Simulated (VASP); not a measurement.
# Gap, carriers and strain in Be2C

Aim: the gap of Be2C, the masses at its band edges and their response to strain. The start is a cell from a database of measured crystal structures.

Program: VASP 6.6.1. Level of theory: LDA; plane waves and PAW (Be, C), in the first sound run; inputs show where later runs differ. Results are calculated unless marked as measured.

The database entry behind the starting cell differs from later determinations by our own check (0.1 to 0.3 % short, probably kX units), so it need not match the best structure at ambient conditions.

## (1) Starting point

It takes space group Fm-3m (No. 225, cubic). The conventional cell has a = 4.330 Å, b = 4.330 Å, c = 4.330 Å, α = 90.00°, β = 90.00°, γ = 90.00°. Nearest to Be lie 4 C at 1.87 Å. Nearest to C lie 8 Be at 1.87 Å. Farther neighbours are not listed.

## (2) Relaxation of the atoms

The cell is kept as given; the atoms are relaxed first, so that no residual force shifts the band edges.

Contents of INCAR:

```
SYSTEM = Be2C
PREC = Accurate
ENCUT = 520
EDIFF = 1E-06
NELM = 100
ISMEAR = 0
SIGMA = 0.02
LREAL = .FALSE.
ALGO = Normal
GGA = CA
NBANDS = 10
LORBIT = 11
LWAVE = .FALSE.
LCHARG = .FALSE.
KPAR = 4
IBRION = 2
NSW = 40
ISIF = 2
EDIFFG = -0.005
```

Contents of POSCAR:

```
Be2C
1.0
    0.0000000000      2.1650000000      2.1650000000
    2.1650000000      0.0000000000      2.1650000000
    2.1650000000      2.1650000000      0.0000000000
Be C
2 1
Direct
    0.2500000000      0.2500000000      0.2500000000
    0.7500000000      0.7500000000      0.7500000000
    0.0000000000      0.0000000000      0.0000000000
```

Contents of KPOINTS:

```
Automatic mesh
0
Gamma
12 12 12
0 0 0
```

PAW data sets: Be and C (LDA family, release 64).

Command:

```
> mpirun -np 4 vasp_std
```

What it wrote:

```text
[banner, memory and clock lines left out]
running    4 mpi-ranks, on    1 nodes
 distrk:  each k-point on    1 cores,    4 groups
 distr:  one band on    1 cores,    1 groups

 POSCAR found type information on POSCAR BeC
 POSCAR found :  2 types and       3 ions
 LDA part: xc-table for (Slater(with rela. corr.)+CA(PZ))
 , standard interpolation
 POSCAR, INCAR and KPOINTS ok, starting setup
 FFT: planning ... GRIDC
 FFT: planning ... GRID_SOFT
 FFT: planning ... GRID
 WAVECAR not read
 entering main loop
       N       E                     dE             d eps       ncg     rms          rms(c)
DAV:   1    -0.298565054470E+00   -0.29857E+00   -0.40722E+03  1440   0.731E+02
DAV:   2    -0.200438853294E+02   -0.19745E+02   -0.18723E+02  1934   0.109E+02
DAV:   3    -0.205942070184E+02   -0.55032E+00   -0.54859E+00  1832   0.161E+01
DAV:   4    -0.205961133304E+02   -0.19063E-02   -0.19058E-02  1720   0.101E+00
DAV:   5    -0.205961176007E+02   -0.42703E-05   -0.42702E-05  1708   0.456E-02    0.547E+00
DAV:   6    -0.194926766807E+02    0.11034E+01   -0.34562E+00  1540   0.953E+00    0.210E+00
DAV:   7    -0.194308326876E+02    0.61844E-01   -0.17766E-01  1840   0.287E+00    0.125E+00
DAV:   8    -0.194105415032E+02    0.20291E-01   -0.16640E-02  1500   0.961E-01    0.217E-01
DAV:   9    -0.194102874337E+02    0.25407E-03   -0.62068E-04  1662   0.152E-01    0.105E-01
DAV:  10    -0.194102851186E+02    0.23151E-05   -0.86594E-05  1846   0.651E-02    0.644E-03
DAV:  11    -0.194102843421E+02    0.77656E-06   -0.41693E-06  1636   0.122E-02
   1 F= -.19410284E+02 E0= -.19410284E+02  d E =-.194103E+02
 curvature:   0.00 expect dE= 0.000E+00 dE for cont linesearch  0.000E+00
 trial: gam= 0.00000 g(F)=  0.554E-49 g(S)=  0.000E+00 ort = 0.000E+00 (trialstep = 0.100E+01)
 search vector abs. value=  0.100E-09
 reached required accuracy - stopping structural energy minimisation
```

The job ended after 2.8 s (4 MPI ranks of Intel Xeon 6975P-C (Granite Rapids), shared host; peak memory 0.45 GiB).

Lines that name or quote the potential files are left out of all logs, and their timing lines are given in words.

Parts of OUTCAR (step 2):

```text
ion  position               nearest neighbor table
   1  0.250  0.250  0.250-   3 1.87   3 1.87   3 1.87   3 1.87   2 2.17   2 2.17   2 2.17   2 2.17
                             2 2.17   2 2.17
   2  0.750  0.750  0.750-   3 1.87   3 1.87   3 1.87   3 1.87   1 2.17   1 2.17   1 2.17   1 2.17
                             1 2.17   1 2.17
   3  0.000  0.000  0.000-   2 1.87   2 1.87   2 1.87   1 1.87   2 1.87   1 1.87   1 1.87   1 1.87

  LATTYP: Found a face centered cubic cell.
 ALAT       =     4.3300000000

 Subroutine GETGRP returns: Found 48 space group operations
 (whereof 48 operations were pure point group operations)

The static configuration has the point symmetry O_h .

 Found     72 irreducible k-points:

   k-points           NKPTS =     72   k-points in BZ     NKDIM =     72   number of bands    NBANDS=     10

   dimension x,y,z NGX =    24 NGY =   24 NGZ =   24
   dimension x,y,z NGXF=    48 NGYF=   48 NGZF=   48

   ENCUT  =  520.0 eV  38.22 Ry    6.18 a.u.   5.69  5.69  5.69*2*pi/ulx,y,z

   NELECT =       8.0000    total number of electrons

 k-points in reciprocal lattice and weights: Automatic mesh
   0.00000000  0.00000000  0.00000000       0.001
   0.08333333  0.00000000  0.00000000       0.005
   0.16666667  0.00000000  0.00000000       0.005
   0.25000000  0.00000000  0.00000000       0.005
   0.33333333  0.00000000  0.00000000       0.005
   0.41666667  0.00000000  0.00000000       0.005
   0.50000000  0.00000000  0.00000000       0.002
   0.08333333  0.08333333  0.00000000       0.003
   0.16666667  0.08333333  0.00000000       0.014
[...]
-0.33333333  0.50000000  0.16666667       0.007
  -0.25000000  0.50000000  0.25000000       0.003

 average (electrostatic) potential at core
       1 -29.1996       2 -29.1996       3 -50.4328

 E-fermi :   7.6276

 k-point     1 :       0.0000    0.0000    0.0000
  band No.  band energies     occupation
      1      -7.3392      2.00000
      2       7.5230      2.00000
      3       7.5230      2.00000
      4       7.5230      2.00000
      5      11.5459      0.00000
      6      11.5459      0.00000
      7      11.5459      0.00000
      8      14.3865      0.00000
      9      20.5392      0.00000
    ...

 k-point     2 :       0.0833    0.0000    0.0000
  band No.  band energies     occupation
      1      -7.2293      2.00000
      2       6.5485      2.00000
      3       7.2996      2.00000
      4       7.2996      2.00000
      5      11.8686      0.00000
      6      11.8686      0.00000
      7      12.2025      0.00000
      8      14.6201      0.00000
      9      19.7665      0.00000
    ...

 k-point     3 :       0.1667    0.0000    0.0000
  band No.  band energies     occupation
      1      -6.9022      2.00000
      2       4.6834      2.00000
      3       6.8241      2.00000
      4       6.8241      2.00000
      5      12.5182      0.00000
      6      12.5182      0.00000
      7      13.1059      0.00000
      8      15.2813      0.00000
      9      18.8135      0.00000
    ...

  Total       -1.0229878     -1.0229878     -1.0229878      0.0000000     -0.0000000     -0.0000000
  in kB      -80.7564724    -80.7564724    -80.7564724      0.0000000     -0.0000000     -0.0000000
  external PRESSURE =     -80.7564724 kB  Pullay stress =       0.0000000 kB

  energy-cutoff  :      520.00
  volume of cell :       20.30
      direct lattice vectors                 reciprocal lattice vectors
     0.000000000  2.165000000  2.165000000    -0.230946882  0.230946882  0.230946882
     2.165000000  0.000000000  2.165000000     0.230946882 -0.230946882  0.230946882
     2.165000000  2.165000000  0.000000000     0.230946882  0.230946882 -0.230946882

 POSITION                                       TOTAL-FORCE (eV/Angst)
 -----------------------------------------------------------------------------------
      1.08250      1.08250      1.08250        -0.000000     -0.000000     -0.000000
      3.24750      3.24750      3.24750         0.000000      0.000000      0.000000
      0.00000      0.00000      0.00000         0.000000      0.000000      0.000000
 -----------------------------------------------------------------------------------
    total drift:                               -0.000000      0.000000     -0.000000

  FREE ENERGIE OF THE ION-ELECTRON SYSTEM (eV)
  ---------------------------------------------------
  free  energy   TOTEN  =       -19.4102843421 eV

  energy  without entropy=      -19.4102843421  energy(sigma->0) =      -19.41028434

 reached required accuracy - stopping structural energy minimisation

 total charge
# of ion       s       p       d       tot
------------------------------------------
    1        0.423   0.843   0.000   1.266
    2        0.423   0.843   0.000   1.266
    3        0.795   1.701   0.000   2.496
--------------------------------------------------
tot          1.642   3.386   0.000   5.028

[... 3 further parts left out ...]
```

The gap is read on the k-mesh alone, so it is an upper bound where the band edges lie off the mesh. The run keeps the 48 symmetry operations of its start, so it cannot find a distortion of lower symmetry.

The forces vanish from the start, and no atom moves.

Numbers from this step:

| Quantity | Value |
| --- | --- |
| SCF cycles | 11 |
| electrons | 8 |
| bands | 10 |
| irreducible k-points | 72 |
| symmetry operations | 48 |
| free energy (TOTEN) | -19.41 eV |
| Fermi energy | 7.628 eV |
| pressure | -8.076 GPa |
| metallic | no |
| valence top at k | 0, 0, 0 |
| conduction bottom at k | 0.5, 0.5, 0 |
| least direct gap at k | 0, 0, 0 |
| gap on the k-mesh | 1.177 eV |
| least direct gap on the k-mesh | 4.023 eV |

## (3) Bands on a dense mesh

A dense even mesh and a path are solved together, since either alone can miss a band edge.

Changes to INCAR since step 2:

```diff
@@ -10,3 +10,3 @@
 GGA = CA
-NBANDS = 10
+NBANDS = 17
 LORBIT = 11
@@ -15,5 +15,2 @@
 KPAR = 4
-IBRION = 2
-NSW = 40
 ISIF = 2
-EDIFFG = -0.005
```

POSCAR is that of step 2.

Contents of KPOINTS:

```
Automatic mesh
0
Gamma
16 16 16
0 0 0
```

Contents of KPOINTS_OPT:

```
Line mode
24
Line-mode
Reciprocal
  0.00000000   0.00000000   0.00000000 GAMMA
  0.50000000   0.00000000   0.50000000 X

  0.50000000   0.00000000   0.50000000 X
  0.50000000   0.25000000   0.75000000 W

  0.50000000   0.25000000   0.75000000 W
  0.37500000   0.37500000   0.75000000 K

  0.37500000   0.37500000   0.75000000 K
  0.00000000   0.00000000   0.00000000 GAMMA

  0.00000000   0.00000000   0.00000000 GAMMA
  0.50000000   0.50000000   0.50000000 L

  0.50000000   0.50000000   0.50000000 L
  0.62500000   0.25000000   0.62500000 U

  0.62500000   0.25000000   0.62500000 U
  0.50000000   0.25000000   0.75000000 W

  0.50000000   0.25000000   0.75000000 W
  0.50000000   0.50000000   0.50000000 L

  0.50000000   0.50000000   0.50000000 L
  0.37500000   0.37500000   0.75000000 K

  0.62500000   0.25000000   0.62500000 U
  0.50000000   0.00000000   0.50000000 X
```

Command:

```
> mpirun -np 4 vasp_std
```

What it wrote:

```text
[... set-up lines as in an earlier step ...]
 entering main loop
       N       E                     dE             d eps       ncg     rms          rms(c)
DAV:   1    -0.263056036808E+00   -0.26306E+00   -0.37090E+03  4938   0.428E+02
DAV:   2    -0.201226614699E+02   -0.19860E+02   -0.18984E+02  6569   0.910E+01
DAV:   3    -0.205953322623E+02   -0.47267E+00   -0.47071E+00  5672   0.100E+01
DAV:   4    -0.205961143154E+02   -0.78205E-03   -0.78198E-03  6320   0.488E-01
DAV:   5    -0.205961152379E+02   -0.92249E-06   -0.92245E-06  5689   0.168E-02    0.547E+00
DAV:   6    -0.194921495708E+02    0.11040E+01   -0.27869E+00  5293   0.561E+00    0.206E+00
DAV:   7    -0.194310456317E+02    0.61104E-01   -0.16780E-01  6131   0.179E+00    0.128E+00
DAV:   8    -0.194107837245E+02    0.20262E-01   -0.11827E-02  5701   0.611E-01    0.286E-01
DAV:   9    -0.194103000356E+02    0.48369E-03   -0.74929E-04  5805   0.125E-01    0.125E-01
DAV:  10    -0.194102860729E+02    0.13963E-04   -0.10042E-04  5789   0.470E-02    0.500E-03
DAV:  11    -0.194102857209E+02    0.35200E-06   -0.15163E-06  5033   0.632E-03
   1 F= -.19410286E+02 E0= -.19410286E+02  d E =-.335025E-16
 Start KPOINTS_OPT (optional k-point list driver)
k-point batch [1-145\240]
       N       E                     dE             ncg
DAV:   1     0.447401571629E+04   -0.35832E+05     4930
DAV:   2     0.162994839403E+04   -0.28441E+04     6522
DAV:   3     0.156578486268E+04   -0.64164E+02     5746
DAV:   4     0.156569864612E+04   -0.86217E-01     6431
DAV:   5     0.156569853039E+04   -0.11573E-03     6104
DAV:   6     0.156569853014E+04   -0.24929E-06     5408
k-point batch [146-240\240]
       N       E                     dE             ncg
DAV:   1     0.150292693904E+05   -0.33405E+05     3230
DAV:   2     0.132101637162E+05   -0.18191E+04     4356
DAV:   3     0.131734509525E+05   -0.36713E+02     3893
DAV:   4     0.131734054423E+05   -0.45510E-01     4434
DAV:   5     0.131734053984E+05   -0.43939E-04     4104
DAV:   6     0.131734053983E+05   -0.56029E-07     3849
```

The job ended after 9.6 s (4 MPI ranks; peak memory 0.66 GiB).

Parts of OUTCAR (step 3):

```text
The static configuration has the point symmetry O_h .

 Found    145 irreducible k-points:

   k-points           NKPTS =    145   k-points in BZ     NKDIM =    145   number of bands    NBANDS=     17

   NELECT =       8.0000    total number of electrons

 E-fermi :   7.6256

 k-point     1 :       0.0000    0.0000    0.0000
  band No.  band energies     occupation
      1      -7.3392      2.00000
      2       7.5232      2.00000
      3       7.5232      2.00000
      4       7.5232      2.00000
      5      11.5458      0.00000
      6      11.5458      0.00000
      7      11.5458      0.00000
      8      14.3866      0.00000
      9      20.5391      0.00000
    ...

 k-point     2 :       0.0625    0.0000    0.0000
  band No.  band energies     occupation
      1      -7.2773      2.00000
      2       6.9322      2.00000
      3       7.3917      2.00000
      4       7.3917      2.00000
      5      11.7355      0.00000
      6      11.7355      0.00000
      7      11.9598      0.00000
      8      14.5176      0.00000
      9      20.0462      0.00000
    ...

  Total       -1.0240319     -1.0240319     -1.0240319      0.0000000      0.0000000     -0.0000000
  in kB      -80.8388934    -80.8388934    -80.8388934      0.0000000      0.0000000     -0.0000000
  external PRESSURE =     -80.8388934 kB  Pullay stress =       0.0000000 kB

 POSITION                                       TOTAL-FORCE (eV/Angst)
 -----------------------------------------------------------------------------------
      1.08250      1.08250      1.08250        -0.000000      0.000000     -0.000000
      3.24750      3.24750      3.24750         0.000000     -0.000000      0.000000
      0.00000      0.00000      0.00000        -0.000000     -0.000000      0.000000
 -----------------------------------------------------------------------------------
    total drift:                               -0.000000     -0.000000      0.000000

  FREE ENERGIE OF THE ION-ELECTRON SYSTEM (eV)
  ---------------------------------------------------
  free  energy   TOTEN  =       -19.4102857209 eV

  energy  without entropy=      -19.4102857209  energy(sigma->0) =      -19.41028572

[... 7 parts as in an earlier step ...]

[... 6 further parts left out ...]
```

This step gave:

* bands: 17
* irreducible k-points: 145
* Fermi energy: 7.626 eV
* pressure: -8.084 GPa
* least gap on mesh and path: 1.176 eV
* least direct gap on mesh and path: 4.023 eV

Electronic bands along the path, in eV, zero at the valence-band top; v1 is the highest filled band, c1 the lowest empty one:

```
          point     v3     v2     v1    c1    c2     c3     c4
              Γ   0.00   0.00   0.00  4.02  4.02   4.02   6.86
0.48 of the way  -2.99  -2.99  -2.89  4.36  4.81   8.11   8.11
              X  -6.69  -4.74  -4.74  1.18  5.80  13.08  13.08
0.48 of the way  -6.49  -5.53  -5.08  2.82  6.74  11.23  13.18
              W  -6.28  -5.86  -5.86  5.67  8.11   9.50   9.50
0.48 of the way  -6.65  -6.13  -4.80  4.44  8.47   9.38  11.04
              K  -6.84  -6.23  -4.00  3.31  8.29  11.46  11.46
0.52 of the way  -4.80  -3.43  -0.99  5.88  5.96   7.64   7.92
              Γ   0.00   0.00   0.00  4.02  4.02   4.02   6.86
0.48 of the way  -4.55  -1.12  -1.12  5.36  5.36   6.14   8.45
              L  -8.68  -1.84  -1.84  4.92  4.92   7.12   9.71
0.48 of the way  -8.22  -3.71  -2.78  4.52  7.01   8.61  10.49
              U  -6.84  -6.23  -4.00  3.31  8.29  11.46  11.46
0.48 of the way  -6.68  -6.14  -4.69  4.28  8.44   9.54  11.17
              W  -6.28  -5.86  -5.86  5.67  8.11   9.50   9.50
0.48 of the way  -7.95  -4.22  -3.51  5.14  6.65   9.95  10.51
              L  -8.68  -1.84  -1.84  4.92  4.92   7.12   9.71
0.48 of the way  -8.22  -3.71  -2.78  4.52  7.01   8.61  10.49
              K  -6.84  -6.23  -4.00  3.31  8.29  11.46  11.46
      jump to U  -6.84  -6.23  -4.00  3.31  8.29  11.46  11.46
0.52 of the way  -6.59  -5.50  -4.57  1.97  6.32  12.63  12.65
              X  -6.69  -4.74  -4.74  1.18  5.80  13.08  13.08
```

Of the projections kept (Be, C), the largest for each band there; the rest of the weight can lie on other orbitals:

```
point       v3       v2       v1       c1       c2       c3       c4
    Γ   C 0.88   C 0.88   C 0.88  Be 1.00  Be 1.00  Be 1.00   C 0.75
    X  Be 0.63  Be 0.58  Be 0.58  Be 0.52  Be 1.00   C 0.59   C 0.59
    W  Be 0.68  Be 0.61  Be 0.61   C 0.95  Be 0.68  Be 0.94  Be 0.94
    K  Be 0.67  Be 0.62  Be 0.55  Be 0.59  Be 0.87  Be 0.50   C 0.56
    Γ   C 0.88   C 0.88   C 0.88  Be 1.00  Be 1.00  Be 1.00   C 0.75
    L  Be 0.70   C 0.62   C 0.62  Be 1.00  Be 1.00  Be 0.65   C 0.73
```

The electronic bands as a text plot (rows in eV, shown from -8.0 to 6.4 only):

```
    6.1 |  +      +          +++     ++    +          +   +    ++
    5.5 |   + ++++   ++     +++++   + ++          +++  + +
    4.9 | +  +             +   ++   ++  ++++     +   ++++++
    4.3 |++++          +  +     ++++        ++             +
    3.7 |    +      +   ++                    + +           ++
    3.1 |                                      +              +
    2.5 |     +    +
    1.9 |      +                                               +
    1.3 |       +++                                             +
    0.7 |
    0.1 |*                      ****
   -0.5 | *                   ** * **
   -1.1 |                    *  *    **
   -1.7 |  *                   **   *  ****             *
   -2.3 |   *              **              *           * **
   -2.9 |                     **           **         *   **
   -3.5 |    *            *  *       *      ***      *      *
   -4.1 |     **        **    *                *    **     * **
   -4.7 |     * ****   *    *                *  *   *          **
   -5.3 |      *   **      * *        *          * *        *  *
   -5.9 |           **** **                   * ****         *
   -6.5 |       *********   *          *       ****           ***
   -7.1 |               ****                  **   *         *
   -7.7 |                               *    *      *       *
         Γ       X    W  K        Γ      L     U  W     L   K|U X
```

At this level the gap is 1.18 eV. At -8.1 GPa the cell is away from the equilibrium volume of this level: left free, it would shrink.

(Continued in part 2 of 7.)

[Lines on the potential files, build, host, timing and source positions are cut from VASP's logs without a mark.]

[Logs are printed without paths, hosts, clocks, repeated set-up lines and the standing remarks that a program may print on its own settings, such as how far it seeks lower states.]

[Hosts, paths, dates, database ids (printed as entryN), source tags and the programs' standing remarks are cut or masked in the printed files.]

[In band tables of VASP the shares of atoms and orbitals are scaled to a sum of 1 inside the atoms' spheres.]
